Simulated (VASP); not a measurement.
# TaBr5 (F-43m) in VASP: further runs

Runs on TaBr5. Level: PBE. Tasks: single point.

Program: VASP 6.6.1. These are calculated values, not measurements. Logs are shortened: lines on timing, memory, paths and dates and some standing lists are left out, and cuts for length are marked.

### 1 The cell of the first run

It takes space group F-43m (No. 216, cubic). Conventional cell: a = 8.899 Å, b = 8.899 Å, c = 8.899 Å, α = 90.00°, β = 90.00°, γ = 90.00°. Within 4.8 Å of Ta (site symmetry -43m) lie 16 Br at 3.69 to 3.85 Å. Br (site symmetry 3m) has 9 Br at 3.13 to 3.69 Å and 3 Ta at 3.69 Å within 4.1 Å. Br (site symmetry -43m) has 12 Br at 3.69 Å and 4 Ta at 3.85 Å within 4.8 Å.

The cell was generated, and may not be a known phase.

### 2 Single point, PBE

INCAR reads:

```
  ALGO = Normal
  EDIFF = 1E-6
  ENCUT = 500
  GGA = PE
  GGA_COMPAT = False
  ISIF = 2
  ISMEAR = 0
  LASPH = True
  LCHARG = True
  LELF = True
  LREAL = False
  LVHAR = True
  LWAVE = False
  NBANDS = 32
  NELM = 120
  PREC = Accurate
  SIGMA = 0.1
```

KPOINTS reads:

```
k-points
0
Gamma
  4 4 4
```

POSCAR reads:

```
TaBr5
1.0
    0.0000000000      4.4495623000      4.4495623000
    4.4495623000      0.0000000000      4.4495623000
    4.4495623000      4.4495623000      0.0000000000
Ta Br
1 5
Direct
    0.0000000000      0.0000000000      0.0000000000
    0.3758018000      0.8725945900      0.3758018000
    0.3758018000      0.3758018000      0.3758018000
    0.7500000000      0.7500000000      0.7500000000
    0.8725945900      0.3758018000      0.3758018000
    0.3758018000      0.3758018000      0.8725945900
```

Potentials or basis: VASP PAW PBE potentials, release 64 (Ta_pv, Br).

Launch:

```console
> cat potpaw_PBE.64/Ta_pv/POTCAR potpaw_PBE.64/Br/POTCAR > POTCAR
> mpirun -np 1 vasp_std > vasp.out
```

OUTCAR:

```text
EDIFF = 1E-6
   ENCUT = 500
   GGA = PE
   ISIF = 2
   ISMEAR = 0
   LASPH = True
   LREAL = False
   NELM = 120
   PREC = Accurate

 ion  position               nearest neighbor table
   1  0.000  0.000  0.000-
   2  0.376  0.873  0.376-
   3  0.376  0.376  0.376-
   4  0.750  0.750  0.750-
   5  0.873  0.376  0.376-
   6  0.376  0.376  0.873-

  LATTYP: Found a face centered cubic cell.
 ALAT       =     8.8991246000

  Lattice vectors:

 A1 = (   0.0000000000,   4.4495623000,   4.4495623000)
 A2 = (   4.4495623000,   0.0000000000,   4.4495623000)
 A3 = (   4.4495623000,   4.4495623000,   0.0000000000)

Analysis of symmetry for initial positions (statically):
=====================================================================
 Subroutine PRICEL returns:
 Original cell was already a primitive cell.

 Routine SETGRP: Setting up the symmetry group for a
 face centered cubic supercell.

 Subroutine GETGRP returns: Found 24 space group operations
 (whereof 24 operations were pure point group operations)
 out of a pool of 48 trial point group operations.

The static configuration has the point symmetry T_d .

Analysis of symmetry for dynamics (positions and initial velocities):
=====================================================================
 Subroutine PRICEL returns:
 Original cell was already a primitive cell.

 Routine SETGRP: Setting up the symmetry group for a
 face centered cubic supercell.

 Subroutine GETGRP returns: Found 24 space group operations
 (whereof 24 operations were pure point group operations)
 out of a pool of 48 trial point group operations.

The dynamic configuration has the point symmetry T_d .

 Subroutine INISYM returns: Found 24 space group operations
 (whereof 24 operations are pure point group operations),
 and found     1 'primitive' translations

----------------------------------------------------------------------------------------

                                     Primitive cell

  volume of cell :     176.1902

  direct lattice vectors                    reciprocal lattice vectors
     0.000000000  4.449562300  4.449562300    -0.112370603  0.112370603  0.112370603
     4.449562300  0.000000000  4.449562300     0.112370603 -0.112370603  0.112370603
     4.449562300  4.449562300  0.000000000     0.112370603  0.112370603 -0.112370603

  length of vectors
     6.292631351  6.292631351  6.292631351     0.194631594  0.194631594  0.194631594

  position of ions in fractional coordinates (direct lattice)
     0.000000000  0.000000000  0.000000000
     0.375801800  0.872594590  0.375801800
     0.375801800  0.375801800  0.375801800
     0.750000000  0.750000000  0.750000000
     0.872594590  0.375801800  0.375801800
     0.375801800  0.375801800  0.872594590

  ion indices of the primitive-cell ions
   primitive index   ion index
                 1           1
                 2           2
                 3           3
                 4           4
                 5           5
                 6           6

----------------------------------------------------------------------------------------

 KPOINTS: k-points

Automatic generation of k-mesh.
 Grid dimensions read from file:
 generate k-points for:    4    4    4

 Generating k-lattice:

  Cartesian coordinates                     Fractional coordinates (reciprocal lattice)
    -0.028092651  0.028092651  0.028092651     0.250000000  0.000000000  0.000000000
     0.028092651 -0.028092651  0.028092651     0.000000000  0.250000000  0.000000000
     0.028092651  0.028092651 -0.028092651     0.000000000  0.000000000  0.250000000

  Length of vectors
     0.048657899  0.048657899  0.048657899

  Shift w.r.t. Gamma in fractional coordinates (k-lattice)
     0.000000000  0.000000000  0.000000000

 Subroutine IBZKPT returns following result:
 ===========================================

 Found      8 irreducible k-points:

 Following reciprocal coordinates:
            Coordinates               Weight
  0.000000  0.000000  0.000000      1.000000
  0.250000  0.000000  0.000000      8.000000
  0.500000  0.000000  0.000000      4.000000
  0.250000  0.250000  0.000000      6.000000
  0.500000  0.250000  0.000000     24.000000
 -0.250000  0.250000  0.000000     12.000000
  0.500000  0.500000  0.000000      3.000000
 -0.250000  0.500000  0.250000      6.000000
   k-points           NKPTS =      8   k-points in BZ     NKDIM =      8   number of bands    NBANDS=     32
   number of dos      NEDOS =    301   number of ions     NIONS =      6
   total plane-waves  NPLWV = 110592
   dimension x,y,z NGX =    48 NGY =   48 NGZ =   48
   dimension x,y,z NGXF=    96 NGYF=   96 NGZF=   96
   ions per type =               1   5
   NGX,Y,Z   is equivalent  to a cutoff of  12.68, 12.68, 12.68 a.u.
   NGXF,Y,Z  is equivalent  to a cutoff of  25.36, 25.36, 25.36 a.u.
 SYSTEM =  unknown system
   PREC   = accura    normal or accurate (medium, high low for compatibility)
   ISTART =      0    job   : 0-new  1-cont  2-samecut
   ICHARG =      2    charge: 1-file 2-atom 10-const
   ISPIN  =      1    spin polarized calculation?
   LNONCOLLINEAR =      F non collinear calculations
   LSORBIT =      F    spin-orbit coupling
   LASPH  =      T    aspherical Exc in radial PAW
   ENCUT  =  500.0 eV  36.75 Ry    6.06 a.u.  11.47 11.47 11.47*2*pi/ulx,y,z
   NELM   =    120;   NELMIN=  2; NELMDL= -5     # of ELM steps
   EDIFF  = 0.1E-05   stopping-criterion for ELM
   LREAL  =      F    real-space projection
   EDIFFG = 0.1E-04   stopping-criterion for IOM
   NSW    =      0    number of steps for IOM
   IBRION =     -1    ionic relax: 0-MD 1-quasi-New 2-CG
   NFREE  =      0    steps in history (QN), initial steepest desc. (CG)
   ISIF   =      2    stress and relaxation
   ISYM   =      2    0-nonsym 1-usesym 2-fastsym
   POTIM  = 0.5000    time-step for ionic-motion
   TEBEG  =    0.0;   TEEND  =   0.0 temperature during run
   PSTRESS=    0.0 pullay stress
   NELECT =      46.0000    total number of electrons
   NUPDOWN=      -1.0000    fix difference up-down
   EMIN   =  10.00;   EMAX   =-10.00  energy-range for DOS
   EFERMI =   0.00;   METHOD = LEGACY
   ISMEAR =     0;   SIGMA  =   0.10  broadening in eV -4-tet -1-fermi 0-gaus
   EFERMI_NEDOS =   21; number of points for ismear=-14 and -15
   IALGO  =     38    algorithm
   IMIX   =      4    mixing-type and parameters
     AMIX     =   0.40;   BMIX     =  1.00
     AMIX_MAG =   1.60;   BMIX_MAG =  1.00
  volume/ion in A,a.u.               =      29.37       198.17
  Fermi-wavevector in a.u.,A,eV,Ry     =   1.046326  1.977269 14.895619  1.094797
  Thomas-Fermi vector in A             =   2.181159
   LORBIT       =      0    0 simple, 1 ext, 2 COOP (PROOUT), +10 PAW based schemes
   GGA     = PE    functional components
   LHFCALC =     F    Hartree Fock is set to
   AEXX    =    0.0000 exact exchange contribution
   IVDW    =     0    specifies the selected vdW correction
   LEPSILON=     F    determine dielectric tensor
   LRPA    =     F    only Hartree local field effects (RPA)
 non-spin polarized calculation
 Gauss-broadening in eV      SIGMA  =   0.10
  energy-cutoff  :      500.00
  volume of cell :      176.19
 maximum number of plane-waves:      4520
 NGX is ok and might be reduce to    48
   NGX = 23   NGY = 23   NGZ = 23

 number of electron      45.9999999 magnetization

 Free energy of the ion-electron system (eV)
  ---------------------------------------------------
  ext. energy  EPLUGINS =         0.00000000
  ---------------------------------------------------
  free energy    TOTEN  =       -12.75737677 eV

  energy without entropy =      -12.66827609  energy(sigma->0) =      -12.71282643

 E-fermi :   1.8260     XC(G=0):  -9.0479

 val. band max:        1.8167310384   @ k =   0.5000   0.5000   0.0000
 cond. band min:       1.8458495743   @ k =   0.5000   0.2500   0.0000
 fundamental gap:      0.0291185359
 Fermi energy:         1.8260185768

 k-point     1 :       0.0000    0.0000    0.0000
  band No.  band energies     occupation
      1     -34.8505      2.00000
      2     -34.8505      2.00000
      3     -34.8505      2.00000
      4     -13.7249      2.00000
      5     -12.1545      2.00000
      6     -12.1545      2.00000
[... 24 lines left out ...]
     31       6.6252      0.00000
     32       6.6252      0.00000

 k-point     2 :       0.2500    0.0000    0.0000
  band No.  band energies     occupation
      1     -34.8505      2.00000
      2     -34.8505      2.00000
      3     -34.8505      2.00000
      4     -13.5807      2.00000
      5     -12.3763      2.00000
      6     -12.1607      2.00000
[... 24 lines left out ...]
     31       6.8597      0.00000
     32       6.8597      0.00000

 k-point     3 :       0.5000    0.0000    0.0000
  band No.  band energies     occupation
      1     -34.8505      2.00000
      2     -34.8505      2.00000
      3     -34.8505      2.00000
      4     -13.3589      2.00000
      5     -12.6763      2.00000
      6     -12.1669      2.00000
[... 24 lines left out ...]
     31       7.2151      0.00000
     32       7.2151      0.00000

 k-point     4 :       0.2500    0.2500    0.0000
  band No.  band energies     occupation
      1     -34.8505      2.00000
      2     -34.8505      2.00000
      3     -34.8505      2.00000
      4     -13.5262      2.00000
      5     -12.4330      2.00000
      6     -12.1673      2.00000
[... 24 lines left out ...]
     31       6.6801      0.00000
     32       6.6801      0.00000

 k-point     5 :       0.5000    0.2500    0.0000
  band No.  band energies     occupation
      1     -34.8505      2.00000
      2     -34.8505      2.00000
      3     -34.8505      2.00000
      4     -13.2666      2.00000
      5     -12.7455      2.00000
      6     -12.2142      2.00000
[... 24 lines left out ...]
     31       7.0909      0.00000
     32       7.1751      0.00000

 k-point     6 :      -0.2500    0.2500    0.0000
  band No.  band energies     occupation
      1     -34.8505      2.00000
      2     -34.8505      2.00000
      3     -34.8505      2.00000
      4     -13.3730      2.00000
      5     -12.6229      2.00000
      6     -12.2178      2.00000
[... 24 lines left out ...]
     31       6.7622      0.00000
     32       7.3175      0.00000

 k-point     7 :       0.5000    0.5000    0.0000
  band No.  band energies     occupation
      1     -34.8505      2.00000
      2     -34.8505      2.00000
      3     -34.8505      2.00000
      4     -13.0348      2.00000
      5     -12.9930      2.00000
      6     -12.1800      2.00000
[... 24 lines left out ...]
     31       6.9517      0.00000
     32       6.9517      0.00000

 k-point     8 :      -0.2500    0.5000    0.2500
  band No.  band energies     occupation
      1     -34.8505      2.00000
      2     -34.8505      2.00000
      3     -34.8505      2.00000
      4     -13.0327      2.00000
      5     -12.9818      2.00000
      6     -12.2412      2.00000
[... 24 lines left out ...]
     31       7.3398      0.00000
     32       7.4989      0.00000

------------------------ aborting loop because EDIFF is reached ----------------------------------------

  FORCE on cell =-STRESS in cart. coord.  units (eV):
  Direction    XX          YY          ZZ          XY          YZ          ZX
  --------------------------------------------------------------------------------------
  -------------------------------------------------------------------------------------
  Total       -4.6280847     -4.6280847     -4.6280847     -0.0000000     -0.0000000     -0.0000000
  in kB      -42.0852594    -42.0852594    -42.0852594     -0.0000000     -0.0000000     -0.0000000
  external PRESSURE =     -42.0852594 kB  Pullay stress =       0.0000000 kB

 VOLUME and BASIS-vectors are now :
 -----------------------------------------------------------------------------
  energy-cutoff  :      500.00
  volume of cell :      176.19
      direct lattice vectors                 reciprocal lattice vectors
     0.000000000  4.449562300  4.449562300    -0.112370603  0.112370603  0.112370603
     4.449562300  0.000000000  4.449562300     0.112370603 -0.112370603  0.112370603
     4.449562300  4.449562300  0.000000000     0.112370603  0.112370603 -0.112370603

 POSITION                                       TOTAL-FORCE (eV/Angst)
 -----------------------------------------------------------------------------------
      0.00000      0.00000      0.00000        -0.000000     -0.000000     -0.000000
      5.55482      3.34431      5.55482         0.123886     -0.123886      0.123886
      3.34431      3.34431      3.34431        -0.123886     -0.123886     -0.123886
      6.67434      6.67434      6.67434        -0.000000     -0.000000     -0.000000
      3.34431      5.55482      5.55482        -0.123886      0.123886      0.123886
      5.55482      5.55482      3.34431         0.123886      0.123886     -0.123886
 -----------------------------------------------------------------------------------
    total drift:                                0.000056      0.000056      0.000056

  FREE ENERGIE OF THE ION-ELECTRON SYSTEM (eV)
  ---------------------------------------------------
  free  energy   TOTEN  =       -12.7573767733 eV

  energy  without entropy=      -12.6682760853  energy(sigma->0) =      -12.71282643
```

Wall time 82 s (1 thread of Intel Xeon (Emerald Rapids), shared host); peak memory 0.32 GiB.

Results:

* Free energy: -12.7574 eV
* Pressure: -4.2 GPa
* Largest force: 0.215 eV/Å
* Band gap on the k mesh: zero (bands 23 and 24 overlap by 0.31 eV)

Forces in eV/Å, atoms in the order of the input:
```
Ta   0.000  0.000  0.000
Br   0.124 -0.124  0.124
Br  -0.124 -0.124 -0.124
Br   0.000  0.000  0.000
Br  -0.124  0.124  0.124
Br   0.124  0.124 -0.124
```

Caveat: the cell stands under tension; spin-orbit coupling is left out, which moves the levels of the heavy elements.

(Part 1 of 2 ends here.)

The gap in the log of VASP goes by the Fermi energy; the results here count the filled bands.